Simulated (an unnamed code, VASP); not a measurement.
# Hf3GeO8 (I-42m): VASP beside the unnamed code, part 2 of 2

Aim: how closely do two programs agree when they are given the same cell, functional and k mesh? The cell is taken from a series of runs on this material, whose earlier steps may have relaxed, scaled, displaced or heated it; both programs get it as it stands.

VASP 6.6.1 and the unnamed code.

So far: Set-up; the unnamed code: relaxation of cell and atoms, r2SCAN.

## Step 3: VASP: relaxation of cell and atoms, r2SCAN

Level of this step: r2SCAN; plane waves and PAW (Hf_pv, Ge_d, O) (VASP).

The same cell, functional, mesh and smearing now go to VASP, with its own data sets.

Lines of VASP's logs that name or quote its potential files are left out.

The input, INCAR:

```
SYSTEM = Hf3GeO8
PREC = Accurate
ENCUT = 660
EDIFF = 1E-07
NELM = 120
ISMEAR = -1
SIGMA = 0.01
LREAL = .FALSE.
ALGO = Normal
METAGGA = R2SCAN
LASPH = .TRUE.
NBANDS = 58
LORBIT = 11
LWAVE = .FALSE.
LCHARG = .FALSE.
ISIF = 3
IBRION = 2
NSW = 80
EDIFFG = -0.005
GGA_COMPAT = .FALSE.
NELMIN = 4
EFERMI = MIDGAP
LMIXTAU = .TRUE.
KPAR = 2
```

The input, POSCAR:

```
Hf3GeO8
1.0
   -2.4829250000      2.4829250000      5.1940030000
    2.4829250000     -2.4829250000      5.1940030000
    2.4829250000      2.4829250000     -5.1940030000
Hf Ge O
3 1 8
Direct
    0.2500000000      0.7500000000      0.5000000000
    0.7500000000      0.2500000000      0.5000000000
    0.5000000000      0.5000000000      0.0000000000
    0.0000000000      0.0000000000      0.0000000000
    0.5375494709      0.1431469014      0.0000000000
    0.1431469014      0.5375494709      0.0000000000
    0.8568530986      0.8568530986      0.3944025696
    0.4624505291      0.4624505291      0.6055974304
    0.3052720691      0.8734781164      0.0000000000
    0.8734781164      0.3052720691      0.0000000000
    0.1265218836      0.1265218836      0.4317939527
    0.6947279309      0.6947279309      0.5682060473
```

The input, KPOINTS:

```
Automatic mesh
0
Gamma
8 8 8
0 0 0
```

PAW data sets: Hf_pv, Ge_d and O (PBE family, release 64).

On the command line:

```
$ mpirun -np 2 vasp_std
```

Numbers of over 12 decimals in the logs are rounded to 6 here.

Log:

```text
[banner, memory and clock lines left out]
running    2 mpi-ranks, on    1 nodes
 distrk:  each k-point on    1 cores,    2 groups
 distr:  one band on    1 cores,    1 groups

 POSCAR found type information on POSCAR HfGeO
 POSCAR found :  3 types and      12 ions
|                                                                             |
|               ----> ADVICE to this user running VASP <----                  |
|                                                                             |
|     You enforced a specific xc type in the INCAR file but a different       |
|     [... a line on the potential file left out ...]
|     I HOPE YOU KNOW WHAT YOU ARE DOING!                                     |
|                                                                             |

 LDA part: xc-table for (None), standard interpolation
 POSCAR, INCAR and KPOINTS ok, starting setup
 FFT: planning ... GRIDC
 FFT: planning ... GRID_SOFT
 FFT: planning ... GRID
 WAVECAR not read
 entering main loop
       N       E                     dE             d eps       ncg     rms          rms(c)
DAV:   1     0.809670664346E+03    0.80967E+03   -0.58041E+04  9336   0.306E+03
DAV:   2    -0.135209780080E+03   -0.94488E+03   -0.88406E+03  8372   0.861E+02
DAV:   3    -0.272831533591E+03   -0.13762E+03   -0.13550E+03  7486   0.186E+02
DAV:   4    -0.281281407874E+03   -0.84499E+01   -0.84126E+01  8912   0.521E+01
DAV:   5    -0.281490575510E+03   -0.20917E+00   -0.20890E+00  8456   0.788E+00    0.992E+01
DAV:   6    -0.243497486872E+03    0.37993E+02   -0.55192E+01  9826   0.694E+01    0.737E+01
DAV:   7    -0.237917078884E+03    0.55804E+01   -0.93710E+00  9472   0.166E+01    0.288E+01
DAV:   8    -0.248659445644E+03   -0.10742E+02   -0.51974E+00  7838   0.163E+01    0.782E+00
DAV:   9    -0.234786465187E+03    0.13873E+02   -0.38177E+00  7326   0.104E+01    0.666E+00
DAV:  10    -0.237460197038E+03   -0.26737E+01   -0.16648E+00  7638   0.725E+00    0.329E+00
DAV:  11    -0.237478119855E+03   -0.17923E-01   -0.57793E-02  8138   0.156E+00    0.449E-01
DAV:  12    -0.237654454671E+03   -0.17633E+00   -0.86975E-02  7742   0.232E+00    0.456E-01
DAV:  13    -0.237648961914E+03    0.54928E-02   -0.75221E-03  8724   0.512E-01    0.242E-01
DAV:  14    -0.237647103589E+03    0.18583E-02   -0.18219E-03  7458   0.283E-01    0.433E-01
DAV:  15    -0.237656949388E+03   -0.98458E-02   -0.19587E-03  7384   0.318E-01    0.131E-01
DAV:  16    -0.237659801468E+03   -0.28521E-02   -0.18491E-03  7158   0.336E-01    0.210E-02
DAV:  17    -0.237660082538E+03   -0.28107E-03   -0.13251E-04  7648   0.777E-02    0.282E-02
DAV:  18    -0.237660108406E+03   -0.25869E-04   -0.53162E-05  8398   0.479E-02    0.419E-02
DAV:  19    -0.237660082674E+03    0.25732E-04   -0.21361E-05  8158   0.324E-02    0.153E-02
DAV:  20    -0.237660091307E+03   -0.86324E-05   -0.25207E-06  9548   0.970E-03    0.708E-03
DAV:  21    -0.237660100729E+03   -0.94221E-05   -0.50145E-06  8718   0.202E-02    0.126E-03
DAV:  22    -0.237660100967E+03   -0.23822E-06   -0.36135E-07  7664   0.350E-03    0.647E-04
DAV:  23    -0.237660100937E+03    0.29526E-07   -0.87190E-08  5088   0.248E-03
   1 F= -.23766010E+03 E0= -.23766010E+03  d E =-.237660E+03
[...]
2 F= -.23766013E+03 E0= -.23766013E+03  d E =-.309043E-04
[...]
3 F= -.23766014E+03 E0= -.23766014E+03  d E =-.349620E-04
 curvature:  -0.36 expect dE=-0.306E-05 dE for cont linesearch -0.264E-06
 ZBRENT: interpolating
 opt :   0.6874  next Energy=  -237.660136 (dE=-0.352E-04)
 bond charge predicted
       N       E                     dE             d eps       ncg     rms          rms(c)
DAV:   1    -0.237660136141E+03   -0.17733E-06   -0.72203E-05  6958   0.407E-02    0.424E-03
DAV:   2    -0.237660136009E+03    0.13163E-06   -0.15501E-06  8600   0.690E-03    0.293E-03
DAV:   3    -0.237660135752E+03    0.25761E-06   -0.22041E-07  6480   0.394E-03    0.127E-03
DAV:   4    -0.237660135807E+03   -0.55030E-07   -0.14446E-07  4680   0.265E-03
   4 F= -.23766014E+03 E0= -.23766014E+03  d E =-.348694E-04
 curvature:  -0.34 expect dE=-0.224E-05 dE for cont linesearch -0.106E-07
 trial: gam= 0.05273 g(F)=  0.443E-05 g(S)=  0.209E-05 ort = 0.168E-05 (trialstep = 0.937E+00)
 search vector abs. value=  0.695E-05
 reached required accuracy - stopping structural energy minimisation
```

From OUTCAR (step 3):

```text
ion  position               nearest neighbor table
   1  0.250  0.750  0.500-   8 2.03   6 2.03   5 2.03   7 2.03  12 2.43  11 2.43  10 2.43   9 2.43
                             2 3.51   2 3.51   2 3.51   2 3.51   3 3.59   3 3.59   3 3.59   3 3.59
   2  0.750  0.250  0.500-   8 2.03   5 2.03   6 2.03   7 2.03  12 2.43  11 2.43   9 2.43  10 2.43
                             1 3.51   1 3.51   1 3.51   1 3.51   3 3.59   3 3.59   3 3.59   3 3.59
   3  0.500  0.500  0.000-   7 2.16   6 2.16   5 2.16   8 2.16  12 2.20   9 2.20  10 2.20  11 2.20
                             2 3.59   2 3.59   1 3.59   1 3.59   2 3.59   1 3.59   1 3.59   2 3.59
   4  0.000  0.000  0.000-   9 1.78  10 1.78  12 1.78  11 1.78
   5  0.538  0.143  0.000-   2 2.03   1 2.03   3 2.16
   6  0.143  0.538  0.000-   1 2.03   2 2.03   3 2.16
   7  0.857  0.857  0.394-   1 2.03   2 2.03   3 2.16
   8  0.462  0.462  0.606-   1 2.03   2 2.03   3 2.16
   9  0.305  0.873  0.000-   4 1.78   3 2.20   2 2.43   1 2.43
  10  0.873  0.305  0.000-   4 1.78   3 2.20   1 2.43   2 2.43
  11  0.127  0.127  0.432-   4 1.78   3 2.20   2 2.43   1 2.43
  12  0.695  0.695  0.568-   4 1.78   3 2.20   1 2.43   2 2.43

  LATTYP: Found a body centered tetragonal cell.
 ALAT       =     4.9658500000
 C/A-ratio  =     2.0918888005

 Subroutine GETGRP returns: Found  8 space group operations
 (whereof  8 operations were pure point group operations)

The static configuration has the point symmetry D_2d.

 Found     59 irreducible k-points:

   k-points           NKPTS =     59   k-points in BZ     NKDIM =     59   number of bands    NBANDS=     58

   dimension x,y,z NGX =    54 NGY =   54 NGZ =   54
   dimension x,y,z NGXF=   108 NGYF=  108 NGZF=  108

   ENCUT  =  660.0 eV  48.51 Ry    6.96 a.u.  13.13 13.13 13.13*2*pi/ulx,y,z

   NELECT =      92.0000    total number of electrons

 k-points in reciprocal lattice and weights: Automatic mesh
   0.00000000  0.00000000  0.00000000       0.002
   0.12500000  0.00000000  0.00000000       0.016
   0.25000000  0.00000000  0.00000000       0.016
   0.37500000  0.00000000 -0.00000000       0.016
   0.50000000  0.00000000  0.00000000       0.008
   0.12500000  0.12500000  0.00000000       0.016
   0.25000000  0.12500000  0.00000000       0.031
   0.37500000  0.12500000  0.00000000       0.031
   0.50000000  0.12500000  0.00000000       0.031
[...]
-0.37500000 -0.37500000  0.37500000       0.004
   0.50000000  0.50000000  0.50000000       0.002

 average (electrostatic) potential at core
       1 -42.7846       2 -42.7846       3 -43.1410       4 -79.4045       5 -73.3407
       6 -73.3407       7 -73.3407       8 -73.3407       9 -73.7637      10 -73.7637
      11 -73.7637      12 -73.7637

 E-fermi :   6.0782

 k-point     1 :       0.0000    0.0000    0.0000
  band No.  band energies     occupation
    ...
     42       2.3366      2.00000
     43       2.9580      2.00000
     44       3.1990      2.00000
     45       3.2604      2.00000
     46       3.2604      2.00000
     47       9.1722      0.00000
     48       9.2171      0.00000
     49       9.6096      0.00000
     50       9.8721      0.00000
     51       9.8857      0.00000
    ...

 k-point     2 :       0.1250    0.0000    0.0000
  band No.  band energies     occupation
    ...
     42       2.3740      2.00000
     43       2.8602      2.00000
     44       3.0792      2.00000
     45       3.1702      2.00000
     46       3.2943      2.00000
     47       9.1632      0.00000
     48       9.3516      0.00000
     49       9.6108      0.00000
     50       9.8265      0.00000
     51       9.8887      0.00000
    ...

 k-point     3 :       0.2500    0.0000    0.0000
  band No.  band energies     occupation
    ...
     42       2.4472      2.00000
     43       2.6604      2.00000
     44       2.8799      2.00000
     45       3.0770      2.00000
     46       3.2896      2.00000
     47       9.0137      0.00000
     48       9.4268      0.00000
     49       9.5908      0.00000
     50       9.8106      0.00000
     51       9.8926      0.00000
    ...

  Total        0.0138750      0.0138750     -0.0115851      0.0000000      0.0000000      0.0000000
  in kB        0.1735579      0.1735579     -0.1449140      0.0000000      0.0000000      0.0000000
  external PRESSURE =       0.0674006 kB  Pullay stress =       0.0000000 kB

  energy-cutoff  :      660.00
  volume of cell :      128.09
      direct lattice vectors                 reciprocal lattice vectors
    -2.483194635  2.483194635  5.193003912     0.000000000  0.201353528  0.096283386
     2.483194635 -2.483194635  5.193003912     0.201353528  0.000000000  0.096283386
     2.483194635  2.483194635 -5.193003912     0.201353528  0.201353528  0.000000000

 POSITION                                       TOTAL-FORCE (eV/Angst)
 -----------------------------------------------------------------------------------
      2.48319      0.00000      2.59650         0.000000     -0.000000     -0.000000
      0.00000      2.48319      2.59650         0.000000     -0.000000     -0.000000
      0.00000      0.00000      5.19300         0.000000     -0.000000     -0.000000
     -0.00000      0.00000      0.00000         0.000000     -0.000000     -0.000000
     -0.97956      0.97956      3.53486        -0.001392      0.001392      0.000338
      0.97956     -0.97956      3.53486         0.001392     -0.001392      0.000338
      0.97956      0.97956      6.85114         0.001392      0.001392     -0.000338
      1.50364      1.50364      1.65814        -0.001392     -0.001392     -0.000338
      1.41122     -1.41122      6.12088        -0.003076      0.003076     -0.000166
     -1.41122      1.41122      6.12088         0.003076     -0.003076     -0.000166
      1.07197      1.07197     -0.92787         0.003076      0.003076      0.000166
      1.41122      1.41122      4.26513        -0.003076     -0.003076      0.000166
 -----------------------------------------------------------------------------------
    total drift:                                0.000001      0.000001      0.000001

  FREE ENERGIE OF THE ION-ELECTRON SYSTEM (eV)
  ---------------------------------------------------
  free  energy   TOTEN  =      -237.6601358068 eV

  energy  without entropy=     -237.6601358068  energy(sigma->0) =     -237.66013581

 reached required accuracy - stopping structural energy minimisation

 total charge
# of ion       s       p       d       tot
------------------------------------------
    1        0.321   6.615   1.474   8.410
    2        0.321   6.615   1.474   8.410
    3        0.297   6.587   1.336   8.221
    4        0.942   1.259  10.454  12.655
    5        1.567   3.607   0.000   5.174
    6        1.567   3.607   0.000   5.174
    7        1.567   3.607   0.000   5.174
    8        1.567   3.607   0.000   5.174
    9        1.561   3.564   0.000   5.124
   10        1.561   3.564   0.000   5.124
   11        1.561   3.564   0.000   5.124
   12        1.561   3.564   0.000   5.124
--------------------------------------------------
tot         14.392  49.759  14.739  78.890

[... 3 further parts left out ...]
```

CONTCAR:

```
Hf3GeO8
   1.00000000000000
    -2.4831946350244811    2.4831946350244811    5.1930039119434284
     2.4831946350244811   -2.4831946350244811    5.1930039119434284
     2.4831946350244811    2.4831946350244811   -5.1930039119434284
  Hf              Ge              O
     3     1     8
Direct
     0.2500000000000000    0.7500000000000000    0.5000000000000000
     0.7500000000000000    0.2500000000000000    0.5000000000000000
     0.5000000000000000    0.5000000000000000    0.0000000000000000
     0.0000000000000000    0.0000000000000000    0.0000000000000000
     0.5375864242327776    0.1431110175927569    0.0000000000000000
     0.1431110175927569    0.5375864242327776    0.0000000000000000
     0.8568889824072430    0.8568889824072430    0.3944754067400225
     0.4624135757672224    0.4624135757672224    0.6055245932599774
     0.3051837735998523    0.8734938886425714    0.0000000000000000
     0.8734938886425714    0.3051837735998523    0.0000000000000000
     0.1265061113574287    0.1265061113574287    0.4316898849572810
     0.6948162264001477    0.6948162264001477    0.5683101150427191
```

Harder data sets than Hf_pv exist (the GW ones), and pressures, volumes and forces can shift noticeably with them.

## Step 4: Differences

Known differences besides the potentials themselves: VASP keeps PBE cores, the unnamed code makes them for the functional; the data sets hold 140 valence electrons in the unnamed code (on its PAW soft_1 files) and 92 in VASP; the cutoff is 500 eV in the unnamed code and 660 eV in VASP; the unnamed code adds a Pulay correction to the stress that steers its cell, VASP none. Total energies have different zeros and are not compared.

Both answers:

```
                                         quantity  unnamed   VASP  difference
                                      volume (Å³)  129.70  128.09     +1.26 %
edge a after relaxation, in the typed setting (Å)   6.299   6.269     +0.48 %
```

## Step 5: Outcome

- difference in volume (relaxation of cell and atoms, r2SCAN): 1.3 %

What this shows: The difference in volume is 1.3 % (relaxation of cell and atoms, r2SCAN), beyond the 1.2 % picked in this series as the mark of a large difference, as far as the stopping tolerances let one tell. The data sets hold unlike numbers of valence electrons (140 in the unnamed code and 92 in VASP), so part of the differences may come from the potentials. What causes the difference of the relaxation of cell and atoms, r2SCAN pair stays open here. How closely two codes agree says nothing of how well the functional describes the real material.

[Lines on the potential files, build, host, timing and source positions are cut from VASP's logs without a mark.]

[Logs are printed without paths, hosts, clocks, repeated set-up lines and the standing remarks that a program may print on its own settings, such as how far it seeks lower states.]

[Hosts, paths, dates, database ids (printed as entryN), source tags and the programs' standing remarks are cut or masked in the printed files.]

[VASP runs that did not converge can be left out without a line of their own.]
